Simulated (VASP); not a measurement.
# VPO4 (Cmcm) in VASP: a series of runs

Runs on VPO4. Level: r2SCAN. Tasks: single point.

Program: VASP 6.6.1. These are calculated values, not measurements. Logs are shortened: lines on timing, memory, paths and dates and some standing lists are left out, and cuts for length are marked.

### 1 The cell of the first run

Symmetry: Cmcm, No. 63, orthorhombic system. The conventional cell has a = 5.232 Å, b = 7.774 Å, c = 6.285 Å, α = 90.00°, β = 90.00°, γ = 90.00°. V (site symmetry 2/m) has 6 O at 1.93 to 2.08 Å within 2.6 Å. Within 2.0 Å of P (site symmetry m2m) lie 4 O at 1.51 to 1.57 Å. O (site symmetry m) has 1 P at 1.51 Å and 1 V at 1.93 Å within 2.0 Å. O (site symmetry m) has 1 P at 1.57 Å and 2 V at 2.08 Å within 2.1 Å.

### 2 Single point, r2SCAN, collinear spin, ferromagnetic start

File POSCAR:

```
VPO4
1.0
    2.6158000000     -3.8869000000      0.0000000000
    2.6158000000      3.8869000000      0.0000000000
    0.0000000000      0.0000000000      6.2847000000
V P O
2 2 8
Direct
    0.0000000000      0.0000000000      0.0000000000
    0.0000000000      0.0000000000      0.5000000000
    0.6490000000      0.3510000000      0.2500000000
    0.3510000000      0.6490000000      0.7500000000
    0.7551000000      0.2449000000      0.0489000000
    0.2449000000      0.7551000000      0.5489000000
    0.2449000000      0.7551000000      0.9511000000
    0.7551000000      0.2449000000      0.4511000000
    0.7756000000      0.7118000000      0.2500000000
    0.2244000000      0.2882000000      0.7500000000
    0.7118000000      0.7756000000      0.7500000000
    0.2882000000      0.2244000000      0.2500000000
```

File INCAR.step1:

```
ALGO     = Normal         # electronic algorithm
EDIFF    = 1E-5           # SCF threshold, eV
ENCUT    = 660            # plane-wave cutoff, eV
GGA      = PE             # functional
GGA_COMPAT= F            
ISMEAR   = -1             # smearing method
ISPIN    = 2              # spin polarisation
KPAR     = 4            
LASPH    = T              # aspherical terms in the spheres
LCHARG   = F              # write CHGCAR
LMAXMIX  = 4              # l up to which the mixer works
LREAL    = F              # projectors in reciprocal space
LWAVE    = T              # write WAVECAR
MAGMOM   = 2 2 0 0 0 0 0 0 0 0 0 0 # initial moments
NBANDS   = 58             # bands
NELM     = 200            # most SCF steps
PREC     = Accurate       # precision mode
SIGMA    = 0.05           # smearing width, eV
```

File INCAR.step2:

```
ALGO     = Normal         # electronic algorithm
EDIFF    = 1E-6           # SCF threshold, eV
ENCUT    = 660            # plane-wave cutoff, eV
GGA_COMPAT= F            
ISIF     = 2              # what is computed and relaxed
ISMEAR   = -1             # smearing method
ISPIN    = 2              # spin polarisation
ISTART   = 1            
KPAR     = 4            
LASPH    = T              # aspherical terms in the spheres
LCHARG   = F              # write CHGCAR
LMAXMIX  = 4              # l up to which the mixer works
LMIXTAU  = T            
LORBIT   = 11             # projections on sites
LREAL    = F              # projectors in reciprocal space
LWAVE    = F              # write WAVECAR
MAGMOM   = 2 2 0 0 0 0 0 0 0 0 0 0 # initial moments
METAGGA  = R2SCAN         # meta-GGA
NBANDS   = 58             # bands
NELM     = 200            # most SCF steps
PREC     = Accurate       # precision mode
SIGMA    = 0.05           # smearing width, eV
```

File KPOINTS:

```
k-points
0
Gamma
  5 5 4
```

Potentials or basis: VASP PAW PBE potentials, release 64 (V_sv, P, O).

Started as:

```sh
cat potpaw_PBE.64/V_sv/POTCAR potpaw_PBE.64/P/POTCAR potpaw_PBE.64/O/POTCAR > POTCAR
cp INCAR.step1 INCAR
mpirun -np 4 vasp_std > vasp.out
cp INCAR.step2 INCAR
mpirun -np 4 vasp_std > vasp.out
```

OUTCAR:

```text
EDIFF = 1E-6
   ENCUT = 660
   ISIF = 2
   ISMEAR = -1
   ISPIN = 2
   ISTART = 1
   LASPH = T
   LORBIT = 11
   LREAL = F
   METAGGA = R2SCAN
   NELM = 200
   PREC = Accurate

 ion  position               nearest neighbor table
   1  0.000  0.000  0.000-   5 1.93   7 1.93   9 2.08  10 2.08  11 2.08  12 2.08
   2  0.000  0.000  0.500-   6 1.93   8 1.93   9 2.08  10 2.08  11 2.08  12 2.08
   3  0.649  0.351  0.250-   5 1.51   8 1.51   9 1.57  12 1.57
   4  0.351  0.649  0.750-   6 1.51   7 1.51  10 1.57  11 1.57
   5  0.755  0.245  0.049-   3 1.51   1 1.93
   6  0.245  0.755  0.549-   4 1.51   2 1.93
   7  0.245  0.755  0.951-   4 1.51   1 1.93
   8  0.755  0.245  0.451-   3 1.51   2 1.93
   9  0.776  0.712  0.250-   3 1.57   2 2.08   1 2.08
  10  0.224  0.288  0.750-   4 1.57   2 2.08   1 2.08
  11  0.712  0.776  0.750-   4 1.57   2 2.08   1 2.08
  12  0.288  0.224  0.250-   3 1.57   2 2.08   1 2.08

  LATTYP: Found a base centered orthorhombic cell.
 ALAT       =     5.2316000000
 B/A-ratio  =     1.4859316462
 C/A-ratio  =     1.2012959706

  Lattice vectors:

 A1 = (   2.6158000000,  -3.8869000000,   0.0000000000)
 A2 = (   2.6158000000,   3.8869000000,   0.0000000000)
 A3 = (   0.0000000000,   0.0000000000,   6.2847000000)

Analysis of symmetry for initial positions (statically):
=====================================================================
 Subroutine PRICEL returns:
 Original cell was already a primitive cell.

 Routine SETGRP: Setting up the symmetry group for a
 base centered orthorhombic supercell.

 Subroutine GETGRP returns: Found  8 space group operations
 (whereof  4 operations were pure point group operations)
 out of a pool of  8 trial point group operations.

The static configuration has the point symmetry C_2h.
 The point group associated with its full space group is D_2h.

Analysis of symmetry for dynamics (positions and initial velocities):
=====================================================================
 Subroutine PRICEL returns:
 Original cell was already a primitive cell.

 Routine SETGRP: Setting up the symmetry group for a
 base centered orthorhombic supercell.

 Subroutine GETGRP returns: Found  8 space group operations
 (whereof  4 operations were pure point group operations)
 out of a pool of  8 trial point group operations.

The dynamic configuration has the point symmetry C_2h.
 The point group associated with its full space group is D_2h.

Analysis of structural, dynamic, and magnetic symmetry:
=====================================================================
 Subroutine PRICEL returns:
 Original cell was already a primitive cell.

 Routine SETGRP: Setting up the symmetry group for a
 base centered orthorhombic supercell.

 Subroutine GETGRP returns: Found  8 space group operations
 (whereof  4 operations were pure point group operations)
 out of a pool of  8 trial point group operations.

The overall configuration has the point symmetry C_2h.
 The point group associated with its full space group is D_2h.

 Subroutine INISYM returns: Found  8 space group operations
 (whereof  4 operations are pure point group operations),
 and found     1 'primitive' translations

----------------------------------------------------------------------------------------

                                     Primitive cell

  volume of cell :     127.7975

  direct lattice vectors                    reciprocal lattice vectors
     2.615800000 -3.886900000  0.000000000     0.191146112 -0.128637217  0.000000000
     2.615800000  3.886900000  0.000000000     0.191146112  0.128637217  0.000000000
     0.000000000  0.000000000  6.284700000     0.000000000  0.000000000  0.159116585

  length of vectors
     4.685125532  4.685125532  6.284700000     0.230400455  0.230400455  0.159116585

  position of ions in fractional coordinates (direct lattice)
     0.000000000  0.000000000  0.000000000
[... 83 lines left out ...]
   dimension x,y,z NGX =    40 NGY =   40 NGZ =   54
   dimension x,y,z NGXF=    80 NGYF=   80 NGZF=  108
   ions per type =               2   2   8
   NGX,Y,Z   is equivalent  to a cutoff of  14.19, 14.19, 14.28 a.u.
   NGXF,Y,Z  is equivalent  to a cutoff of  28.39, 28.39, 28.57 a.u.
 SYSTEM =  unknown system
   PREC   = accura    normal or accurate (medium, high low for compatibility)
   ISTART =      1    job   : 0-new  1-cont  2-samecut
   ICHARG =      0    charge: 1-file 2-atom 10-const
   ISPIN  =      2    spin polarized calculation?
   LNONCOLLINEAR =      F non collinear calculations
   LSORBIT =      F    spin-orbit coupling
   LASPH  =      T    aspherical Exc in radial PAW
   ENCUT  =  660.0 eV  48.51 Ry    6.96 a.u.   9.81  9.81 13.16*2*pi/ulx,y,z
   NELM   =    200;   NELMIN=  2; NELMDL=  0     # of ELM steps
   EDIFF  = 0.1E-05   stopping-criterion for ELM
   LREAL  =      F    real-space projection
[... 7 lines left out ...]
   TEBEG  =    0.0;   TEEND  =   0.0 temperature during run
   PSTRESS=    0.0 pullay stress
   NELECT =      84.0000    total number of electrons
   NUPDOWN=      -1.0000    fix difference up-down
   EMIN   =  10.00;   EMAX   =-10.00  energy-range for DOS
   EFERMI =   0.00;   METHOD = LEGACY
   ISMEAR =    -1;   SIGMA  =   0.05  broadening in eV -4-tet -1-fermi 0-gaus
   EFERMI_NEDOS =   21; number of points for ismear=-14 and -15
   IALGO  =     38    algorithm
   IMIX   =      4    mixing-type and parameters
     AMIX     =   0.40;   BMIX     =  1.00
     AMIX_MAG =   1.60;   BMIX_MAG =  1.00
  volume/ion in A,a.u.               =      10.65        71.87
  Fermi-wavevector in a.u.,A,eV,Ry     =   1.423400  2.689837 27.566341  2.026069
  Thomas-Fermi vector in A             =   2.544002
   LORBIT       =     11    0 simple, 1 ext, 2 COOP (PROOUT), +10 PAW based schemes
   METAGGA = R2SCAN    functional components
   LHFCALC =     F    Hartree Fock is set to
   AEXX    =    0.0000 exact exchange contribution
   IVDW    =     0    specifies the selected vdW correction
   LEPSILON=     F    determine dielectric tensor
   LRPA    =     F    only Hartree local field effects (RPA)
 spin polarized calculation
  energy-cutoff  :      660.00
  volume of cell :      127.80
 maximum number of plane-waves:      4946
   NGX = 19   NGY = 19   NGZ = 27

 number of electron      84.0000018 magnetization       4.0000003

 Free energy of the ion-electron system (eV)
  ---------------------------------------------------
  ext. energy  EPLUGINS =         0.00000000
  ---------------------------------------------------
  free energy    TOTEN  =      -124.84355202 eV

  energy without entropy =     -124.84340339  energy(sigma->0) =     -124.84347770

 E-fermi :   5.4459     XC(G=0): -11.4204

 val. band max:        5.0970361340   @ k =   0.2000   0.2000   0.0000
 cond. band min:       5.7410040609   @ k =  -0.4000   0.4000   0.0000
 fundamental gap:      0.6439679268
 Fermi energy:         5.4458619776

 spin component 1

 k-point     1 :       0.0000    0.0000    0.0000
  band No.  band energies     occupation
      1     -62.8443      1.00000
      2     -62.8354      1.00000
      3     -35.6948      1.00000
      4     -35.6767      1.00000
      5     -35.6711      1.00000
      6     -35.6432      1.00000
[... 1357 lines left out ...]
     53      13.8389      0.00000
     54      13.8389      0.00000

 [... further k-points ...]

 spin component 2

 k-point     1 :       0.0000    0.0000    0.0000
  band No.  band energies     occupation
      1     -60.5644      1.00000
      2     -60.5550      1.00000
      3     -33.6762      1.00000
      4     -33.6600      1.00000
      5     -33.5655      1.00000
      6     -33.5349      1.00000
[... 1357 lines left out ...]
     53      13.9527      0.00000
     54      13.9527      0.00000

 [... further k-points ...]

 [bands above 54 left out]

------------------------ aborting loop because EDIFF is reached ----------------------------------------

  FORCE on cell =-STRESS in cart. coord.  units (eV):
  Direction    XX          YY          ZZ          XY          YZ          ZX
  --------------------------------------------------------------------------------------
  -------------------------------------------------------------------------------------
  Total       -0.5768697      0.2813971      1.8695055      0.0000000     -0.0000000      0.0000000
  in kB       -7.2321241      3.5278307     23.4376942      0.0000000     -0.0000000      0.0000000
  external PRESSURE =       6.5778003 kB  Pullay stress =       0.0000000 kB

 VOLUME and BASIS-vectors are now :
 -----------------------------------------------------------------------------
  energy-cutoff  :      660.00
  volume of cell :      127.80
      direct lattice vectors                 reciprocal lattice vectors
     2.615800000 -3.886900000  0.000000000     0.191146112 -0.128637217  0.000000000
     2.615800000  3.886900000  0.000000000     0.191146112  0.128637217  0.000000000
     0.000000000  0.000000000  6.284700000     0.000000000  0.000000000  0.159116585

 POSITION                                       TOTAL-FORCE (eV/Angst)
 -----------------------------------------------------------------------------------
      0.00000      0.00000      0.00000         0.000000      0.000000      0.000000
      0.00000      0.00000      3.14235        -0.000000      0.000000      0.000000
      2.61580     -1.15830      1.57117         0.000000      0.543452      0.000000
      2.61580      1.15830      4.71352         0.000000     -0.543452     -0.000000
      2.61580     -1.98310      0.30732         0.000000     -0.094094     -0.210635
      2.61580      1.98310      3.44967         0.000000      0.094094     -0.210635
      2.61580      1.98310      5.97738         0.000000      0.094094      0.210635
      2.61580     -1.98310      2.83503         0.000000     -0.094094      0.210635
      3.89074     -0.24798      1.57117        -0.158860     -0.194046      0.000000
      1.34086      0.24798      4.71352         0.158860      0.194046      0.000000
      3.89074      0.24798      4.71352        -0.158860      0.194046      0.000000
      1.34086     -0.24798      1.57117         0.158860     -0.194046      0.000000
 -----------------------------------------------------------------------------------
    total drift:                                0.000000     -0.000000      0.000000

  FREE ENERGIE OF THE ION-ELECTRON SYSTEM (eV)
  ---------------------------------------------------
  free  energy   TOTEN  =      -124.8435520192 eV

  energy  without entropy=     -124.8434033871  energy(sigma->0) =     -124.84347770

 total charge

# of ion       s       p       d       tot
------------------------------------------
    1        2.197   6.211   2.856  11.264
    2        2.197   6.211   2.856  11.264
    3        0.901   1.515   0.000   2.416
    4        0.901   1.515   0.000   2.416
    5        1.574   3.656   0.000   5.231
    6        1.574   3.656   0.000   5.231
    7        1.574   3.656   0.000   5.231
    8        1.574   3.656   0.000   5.231
    9        1.559   3.639   0.000   5.198
   10        1.559   3.639   0.000   5.198
   11        1.559   3.639   0.000   5.198
   12        1.559   3.639   0.000   5.198
--------------------------------------------------
tot         18.729  44.633   5.711  69.073

 magnetization (x)

# of ion       s       p       d       tot
------------------------------------------
    1        0.015   0.013   1.858   1.886
    2        0.015   0.013   1.858   1.886
    3        0.006   0.010   0.000   0.016
    4        0.006   0.010   0.000   0.016
    5       -0.000  -0.012   0.000  -0.012
    6       -0.000  -0.012   0.000  -0.012
    7       -0.000  -0.012   0.000  -0.012
    8       -0.000  -0.012   0.000  -0.012
    9       -0.000   0.001   0.000   0.001
   10       -0.000   0.001   0.000   0.001
   11       -0.000   0.001   0.000   0.001
   12       -0.000   0.001   0.000   0.001
--------------------------------------------------
tot          0.041   0.002   3.716   3.759
```

Wall time 4.5 min (4 MPI ranks of Intel Xeon 6975P-C (Granite Rapids), shared host); peak memory 0.64 GiB.

Results:

| Property | Result |
| --- | --- |
| Free energy | -124.8436 eV |
| Pressure | 0.7 GPa |
| Largest force | 0.543 eV/Å |
| Band gap on the k mesh | 0.64 eV (least direct gap 0.75 eV) |
| Net moment | 4.00 μB per cell |
| Site moments | V +1.89; P +0.02; O -0.01, +0.00 (each value once) μB |
| Valence electrons inside the program's atomic spheres | V 11.26; P 2.42; O 5.23, 5.20 (each value once) |

Forces on the atoms (eV/Å):
```
V    0.000  0.000  0.000
V    0.000  0.000  0.000
P    0.000  0.543  0.000
P    0.000 -0.543  0.000
O    0.000 -0.094 -0.211
O    0.000  0.094 -0.211
O    0.000  0.094  0.211
O    0.000 -0.094  0.211
O   -0.159 -0.194  0.000
O    0.159  0.194  0.000
O   -0.159  0.194  0.000
O    0.159 -0.194  0.000
```

Levels at points of the mesh, in eV from the valence-band top:
Spin up:
| k point | band 41 | band 42 | band 43 | band 44 | band 45 | band 46 | band 47 | band 48 |
| --- | --- | --- | --- | --- | --- | --- | --- | --- |
| (0.00, 0.00, 0.00) | -1.28 | -0.49 | -0.09 | -0.04 | 0.88 | 1.02 | 2.49 | 3.16 |
| (0.00, 0.00, 0.50) | -0.79 | -0.79 | -0.10 | -0.10 | 0.94 | 0.94 | 3.10 | 3.10 |
Spin down:
```csv
k point,band 37,band 38,band 39,band 40,band 41,band 42,band 43,band 44
"(0.00, 0.00, 0.00)",-3.13,-2.38,-2.33,-2.23,2.28,2.31,2.40,3.18
"(0.00, 0.00, 0.50)",-3.10,-3.10,-2.21,-2.21,2.33,2.33,2.93,2.93
```

Caveat: the PAW data sets were made with another functional, which shifts forces and pressure a little; an odd mesh through Γ misses points on the zone boundary, where band edges can lie.

[end of part 1 of 2]
